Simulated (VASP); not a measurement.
# SnClF (P4/nmm) in VASP: a series of runs

SnClF is run at these levels: PBEsol; tasks: single point.

Everything below comes from runs of VASP 6.6.1. Logs are shortened: lines on timing, memory, paths and dates and some standing lists are left out, and cuts for length are marked.

## 1. The cell of the first run

It takes space group P4/nmm (No. 129, tetragonal). The conventional cell has a = 4.192 Å, b = 4.192 Å, c = 6.498 Å, α = 90.00°, β = 90.00°, γ = 90.00°. Sn (site symmetry 4mm) has 4 F at 2.48 Å and 5 Cl at 2.91 to 3.11 Å within 3.3 Å. Within 3.8 Å of Cl (site symmetry 4mm) lie 6 Sn at 2.91 to 3.59 Å and 4 F at 3.09 Å and 4 Cl at 3.56 Å. F (site symmetry -4m2) has 4 Sn at 2.48 Å and 4 F at 2.96 Å and 4 Cl at 3.09 Å within 3.3 Å.

## 2. Single point, PBEsol

Input file INCAR:

```
  ALGO = Normal
  EDIFF = 1E-7
  ENCUT = 520
  GGA = PS
  ISIF = 2
  ISMEAR = 0
  LASPH = True
  LCHARG = False
  LREAL = False
  LWAVE = False
  NBANDS = 37
  NELM = 60
  PREC = Accurate
  SIGMA = 0.05
```

Input file KPOINTS:

```
k-points
0
Gamma
  8 8 4
```

Input file POSCAR:

```
SnClF
1.0
    4.1923274840      0.0000000000      0.0000000000
    0.0000000000      4.1923274840      0.0000000000
    0.0000000000      0.0000000000      6.4983721361
Sn Cl F
2 2 2
Direct
    0.0000000000      0.5000000000      0.7959391445
    0.5000000000      0.0000000000      0.2040608555
    0.5000000000      0.0000000000      0.6512405411
    0.0000000000      0.5000000000      0.3487594589
    0.5000000000      0.5000000000      0.0000000000
    0.0000000000      0.0000000000      0.0000000000
```

Potentials or basis: VASP PAW PBE potentials, release 64 (Sn_d, Cl, F).

Run with:

```console
> cat potpaw_PBE.64/Sn_d/POTCAR potpaw_PBE.64/Cl/POTCAR potpaw_PBE.64/F/POTCAR > POTCAR
> mpirun -np 1 vasp_std > vasp.out
```

OUTCAR:

```text
EDIFF = 1E-7
   ENCUT = 520
   GGA = PS
   ISIF = 2
   ISMEAR = 0
   LASPH = True
   LREAL = False
   NELM = 60
   PREC = Accurate

 ion  position               nearest neighbor table
   1  0.000  0.500  0.796-   5 2.48   6 2.48   6 2.48   5 2.48   4 2.91   3 3.11   3 3.11   3 3.11
                             3 3.11
   2  0.500  0.000  0.204-   5 2.48   6 2.48   5 2.48   6 2.48   3 2.91   4 3.11   4 3.11   4 3.11
                             4 3.11
   3  0.500  0.000  0.651-   2 2.91   1 3.11   1 3.11   1 3.11   1 3.11
   4  0.000  0.500  0.349-   1 2.91   2 3.11   2 3.11   2 3.11   2 3.11
   5  0.500  0.500  0.000-   1 2.48   2 2.48   2 2.48   1 2.48
   6  0.000  0.000  0.000-   1 2.48   2 2.48   1 2.48   2 2.48

  LATTYP: Found a simple tetragonal cell.
 ALAT       =     4.1923274840
 C/A-ratio  =     1.5500631000

  Lattice vectors:

 A1 = (   4.1923274840,   0.0000000000,   0.0000000000)
 A2 = (   0.0000000000,   4.1923274840,   0.0000000000)
 A3 = (   0.0000000000,   0.0000000000,   6.4983721361)

Analysis of symmetry for initial positions (statically):
=====================================================================
 Subroutine PRICEL returns:
 Original cell was already a primitive cell.

 Routine SETGRP: Setting up the symmetry group for a
 simple tetragonal supercell.

 Subroutine GETGRP returns: Found 16 space group operations
 (whereof  8 operations were pure point group operations)
 out of a pool of 16 trial point group operations.

The static configuration has the point symmetry D_2d.
 The point group associated with its full space group is D_4h.

Analysis of symmetry for dynamics (positions and initial velocities):
=====================================================================
 Subroutine PRICEL returns:
 Original cell was already a primitive cell.

 Routine SETGRP: Setting up the symmetry group for a
 simple tetragonal supercell.

 Subroutine GETGRP returns: Found 16 space group operations
 (whereof  8 operations were pure point group operations)
 out of a pool of 16 trial point group operations.

The dynamic configuration has the point symmetry D_2d.
 The point group associated with its full space group is D_4h.

 Subroutine INISYM returns: Found 16 space group operations
 (whereof  8 operations are pure point group operations),
 and found     1 'primitive' translations

----------------------------------------------------------------------------------------

                                     Primitive cell

  volume of cell :     114.2129

  direct lattice vectors                    reciprocal lattice vectors
     4.192327484  0.000000000  0.000000000     0.238530984  0.000000000  0.000000000
     0.000000000  4.192327484  0.000000000     0.000000000  0.238530984  0.000000000
     0.000000000  0.000000000  6.498372136     0.000000000  0.000000000  0.153884693

  length of vectors
     4.192327484  4.192327484  6.498372136     0.238530984  0.238530984  0.153884693

  position of ions in fractional coordinates (direct lattice)
     0.000000000  0.500000000  0.795939144
     0.500000000  0.000000000  0.204060856
     0.500000000  0.000000000  0.651240541
     0.000000000  0.500000000  0.348759459
     0.500000000  0.500000000  0.000000000
     0.000000000  0.000000000  0.000000000

  ion indices of the primitive-cell ions
   primitive index   ion index
                 1           1
                 2           2
                 3           3
                 4           4
                 5           5
                 6           6

----------------------------------------------------------------------------------------

 KPOINTS: k-points

Automatic generation of k-mesh.
 Grid dimensions read from file:
 generate k-points for:    8    8    4

 Generating k-lattice:

  Cartesian coordinates                     Fractional coordinates (reciprocal lattice)
     0.029816373  0.000000000  0.000000000     0.125000000  0.000000000  0.000000000
     0.000000000  0.029816373  0.000000000     0.000000000  0.125000000  0.000000000
     0.000000000  0.000000000  0.038471173     0.000000000  0.000000000  0.250000000

  Length of vectors
     0.029816373  0.029816373  0.038471173

  Shift w.r.t. Gamma in fractional coordinates (k-lattice)
     0.000000000  0.000000000  0.000000000

 Subroutine IBZKPT returns following result:
 ===========================================

 Found     45 irreducible k-points:

 Following reciprocal coordinates:
            Coordinates               Weight
  0.000000  0.000000  0.000000      1.000000
  0.125000  0.000000  0.000000      4.000000
  0.250000  0.000000  0.000000      4.000000
  0.375000  0.000000  0.000000      4.000000
  0.500000  0.000000  0.000000      2.000000
  0.125000  0.125000  0.000000      4.000000
[... 16 lines left out ...]
  0.375000  0.125000  0.250000     16.000000
  0.500000  0.125000  0.250000      8.000000
 [... further k-points ...]
   k-points           NKPTS =     45   k-points in BZ     NKDIM =     45   number of bands    NBANDS=     37
   number of dos      NEDOS =    301   number of ions     NIONS =      6
   total plane-waves  NPLWV =  49152
   dimension x,y,z NGX =    32 NGY =   32 NGZ =   48
   dimension x,y,z NGXF=    64 NGYF=   64 NGZF=   96
   ions per type =               2   2   2
   NGX,Y,Z   is equivalent  to a cutoff of  12.69, 12.69, 12.28 a.u.
   NGXF,Y,Z  is equivalent  to a cutoff of  25.38, 25.38, 24.56 a.u.
 SYSTEM =  unknown system
   PREC   = accura    normal or accurate (medium, high low for compatibility)
   ISTART =      0    job   : 0-new  1-cont  2-samecut
   ICHARG =      2    charge: 1-file 2-atom 10-const
   ISPIN  =      1    spin polarized calculation?
   LNONCOLLINEAR =      F non collinear calculations
   LSORBIT =      F    spin-orbit coupling
   LASPH  =      T    aspherical Exc in radial PAW
   ENCUT  =  520.0 eV  38.22 Ry    6.18 a.u.   7.79  7.79 12.08*2*pi/ulx,y,z
   NELM   =     60;   NELMIN=  2; NELMDL= -5     # of ELM steps
   EDIFF  = 0.1E-06   stopping-criterion for ELM
   LREAL  =      F    real-space projection
   EDIFFG = 0.1E-05   stopping-criterion for IOM
   NSW    =      0    number of steps for IOM
   IBRION =     -1    ionic relax: 0-MD 1-quasi-New 2-CG
   NFREE  =      0    steps in history (QN), initial steepest desc. (CG)
   ISIF   =      2    stress and relaxation
   ISYM   =      2    0-nonsym 1-usesym 2-fastsym
   POTIM  = 0.5000    time-step for ionic-motion
   TEBEG  =    0.0;   TEEND  =   0.0 temperature during run
   PSTRESS=    0.0 pullay stress
   NELECT =      56.0000    total number of electrons
   NUPDOWN=      -1.0000    fix difference up-down
   EMIN   =  10.00;   EMAX   =-10.00  energy-range for DOS
   EFERMI =   0.00;   METHOD = LEGACY
   ISMEAR =     0;   SIGMA  =   0.05  broadening in eV -4-tet -1-fermi 0-gaus
   EFERMI_NEDOS =   21; number of points for ismear=-14 and -15
   IALGO  =     38    algorithm
   IMIX   =      4    mixing-type and parameters
     AMIX     =   0.40;   BMIX     =  1.00
     AMIX_MAG =   1.60;   BMIX_MAG =  1.00
  volume/ion in A,a.u.               =      19.04       128.46
  Fermi-wavevector in a.u.,A,eV,Ry     =   1.290920  2.439484 22.673746  1.666473
  Thomas-Fermi vector in A             =   2.422721
   LORBIT       =      0    0 simple, 1 ext, 2 COOP (PROOUT), +10 PAW based schemes
   GGA     = PS    functional components
   LHFCALC =     F    Hartree Fock is set to
   AEXX    =    0.0000 exact exchange contribution
   IVDW    =     0    specifies the selected vdW correction
   LEPSILON=     F    determine dielectric tensor
   LRPA    =     F    only Hartree local field effects (RPA)
 non-spin polarized calculation
 Gauss-broadening in eV      SIGMA  =   0.05
  energy-cutoff  :      520.00
  volume of cell :      114.21
 maximum number of plane-waves:      3097
 NGX is ok and might be reduce to    32
   NGX = 15   NGY = 15   NGZ = 25

 number of electron      55.9999961 magnetization

 Free energy of the ion-electron system (eV)
  ---------------------------------------------------
  ext. energy  EPLUGINS =         0.00000000
  ---------------------------------------------------
  free energy    TOTEN  =       -25.97385199 eV

  energy without entropy =      -25.97385199  energy(sigma->0) =      -25.97385199

 E-fermi :   4.1114     XC(G=0): -10.1138

 val. band max:        3.8515732420   @ k =   0.5000   0.0000   0.5000
 cond. band min:       6.4477914007   @ k =   0.0000   0.0000   0.5000
 fundamental gap:      2.5962181586
 Fermi energy:         4.1114444955

 k-point     1 :       0.0000    0.0000    0.0000
  band No.  band energies     occupation
      1     -18.5048      2.00000
      2     -18.2142      2.00000
      3     -16.2695      2.00000
      4     -16.2659      2.00000
      5     -16.2659      2.00000
      6     -16.2657      2.00000
[... 29 lines left out ...]
     36      13.4202      0.00000
     37      14.3882      0.00000

 k-point     2 :       0.1250    0.0000    0.0000
  band No.  band energies     occupation
      1     -18.4930      2.00000
      2     -18.2254      2.00000
      3     -16.2680      2.00000
      4     -16.2654      2.00000
      5     -16.2650      2.00000
      6     -16.2638      2.00000
[... 29 lines left out ...]
     36      13.7202      0.00000
     37      14.1093      0.00000

 k-point     3 :       0.2500    0.0000    0.0000
  band No.  band energies     occupation
      1     -18.4610      2.00000
      2     -18.2569      2.00000
      3     -16.2654      2.00000
      4     -16.2642      2.00000
      5     -16.2603      2.00000
      6     -16.2593      2.00000
[... 29 lines left out ...]
     36      13.7836      0.00000
     37      14.2718      0.00000

 k-point     4 :       0.3750    0.0000    0.0000
  band No.  band energies     occupation
      1     -18.4137      2.00000
      2     -18.3035      2.00000
      3     -16.2630      2.00000
      4     -16.2629      2.00000
      5     -16.2593      2.00000
      6     -16.2583      2.00000
[... 29 lines left out ...]
     36      13.9329      0.00000
     37      14.4829      0.00000
[... 683 lines left out ...]
      1     -18.4528      2.00000
      2     -18.2646      2.00000
      3     -16.2644      2.00000
      4     -16.2634      2.00000
      5     -16.2594      2.00000
      6     -16.2568      2.00000
[... 29 lines left out ...]
     36      14.3235      0.00000
     37      14.4762      0.00000

 k-point    23 :       0.3750    0.1250    0.2500
  band No.  band energies     occupation
      1     -18.4093      2.00000
      2     -18.3079      2.00000
      3     -16.2628      2.00000
      4     -16.2626      2.00000
      5     -16.2597      2.00000
      6     -16.2575      2.00000
[... 29 lines left out ...]
     36      13.9688      0.00000
     37      14.5539      0.00000

 k-point    24 :       0.5000    0.1250    0.2500
  band No.  band energies     occupation
      1     -18.3586      2.00000
      2     -18.3586      2.00000
      3     -16.2622      2.00000
      4     -16.2622      2.00000
      5     -16.2594      2.00000
      6     -16.2594      2.00000
[... 29 lines left out ...]
     36      13.3942      0.00000
     37      15.1093      0.00000

 [... further k-points ...]

------------------------ aborting loop because EDIFF is reached ----------------------------------------

  FORCE on cell =-STRESS in cart. coord.  units (eV):
  Direction    XX          YY          ZZ          XY          YZ          ZX
  --------------------------------------------------------------------------------------
  -------------------------------------------------------------------------------------
  Total       -1.0758724     -1.0758724      2.1242671      0.0000000      0.0000000     -0.0000000
  in kB      -15.0923320    -15.0923320     29.7992090      0.0000000      0.0000000     -0.0000000
  external PRESSURE =      -0.1284850 kB  Pullay stress =       0.0000000 kB

 VOLUME and BASIS-vectors are now :
 -----------------------------------------------------------------------------
  energy-cutoff  :      520.00
  volume of cell :      114.21
      direct lattice vectors                 reciprocal lattice vectors
     4.192327484  0.000000000  0.000000000     0.238530984  0.000000000  0.000000000
     0.000000000  4.192327484  0.000000000     0.000000000  0.238530984  0.000000000
     0.000000000  0.000000000  6.498372136     0.000000000  0.000000000  0.153884693

 POSITION                                       TOTAL-FORCE (eV/Angst)
 -----------------------------------------------------------------------------------
      0.00000      2.09616      5.17231        -0.000000     -0.000000     -0.027565
      2.09616      0.00000      1.32606        -0.000000      0.000000      0.027565
      2.09616      0.00000      4.23200        -0.000000     -0.000000      0.076573
      0.00000      2.09616      2.26637        -0.000000     -0.000000     -0.076573
      2.09616      2.09616      0.00000         0.000000      0.000000      0.000000
      0.00000      0.00000      0.00000        -0.000000     -0.000000      0.000000
 -----------------------------------------------------------------------------------
    total drift:                                0.000000     -0.000000     -0.000000

  FREE ENERGIE OF THE ION-ELECTRON SYSTEM (eV)
  ---------------------------------------------------
  free  energy   TOTEN  =       -25.9738519932 eV

  energy  without entropy=      -25.9738519932  energy(sigma->0) =      -25.97385199
```

Run time: 58 s. Hardware: 1 thread of Intel Xeon 6975P-C (Granite Rapids), shared host; peak memory 0.3 GiB.

What came out:

```
Free energy            : -25.9739 eV
Pressure               : 0.0 GPa
Largest force          : 0.077 eV/Å
Band gap on the k mesh : 2.60 eV (least direct gap 2.70 eV)
```

Forces in eV/Å, atoms in the order of the input:
```
Sn   0.000  0.000 -0.028
Sn   0.000  0.000  0.028
Cl   0.000  0.000  0.077
Cl   0.000  0.000 -0.077
F    0.000  0.000  0.000
F    0.000  0.000  0.000
```

Levels at points of the mesh, in eV from the valence-band top:
```csv
k point,band 26,band 27,band 28,band 29,band 30,band 31
"(0.00, 0.00, 0.00)",-1.46,-1.46,-0.75,4.20,5.26,5.46
"(0.50, 0.00, 0.00)",-1.47,-0.09,-0.09,3.82,3.82,4.64
"(0.50, 0.50, 0.00)",-1.33,-0.28,-0.28,4.64,4.64,5.81
"(0.00, 0.00, 0.50)",-1.20,-0.53,-0.10,2.60,4.09,5.91
"(0.50, 0.00, 0.50)",-1.19,0.00,0.00,3.53,3.53,4.72
"(0.50, 0.50, 0.50)",-2.17,-0.94,-0.94,4.28,4.28,5.23
```

Caveat: the PAW data sets were made with another functional, which shifts forces and pressure a little; spin-orbit coupling is left out, which moves the levels of the heavy elements. A k mesh can miss the band edges.

[end of part 1 of 2]
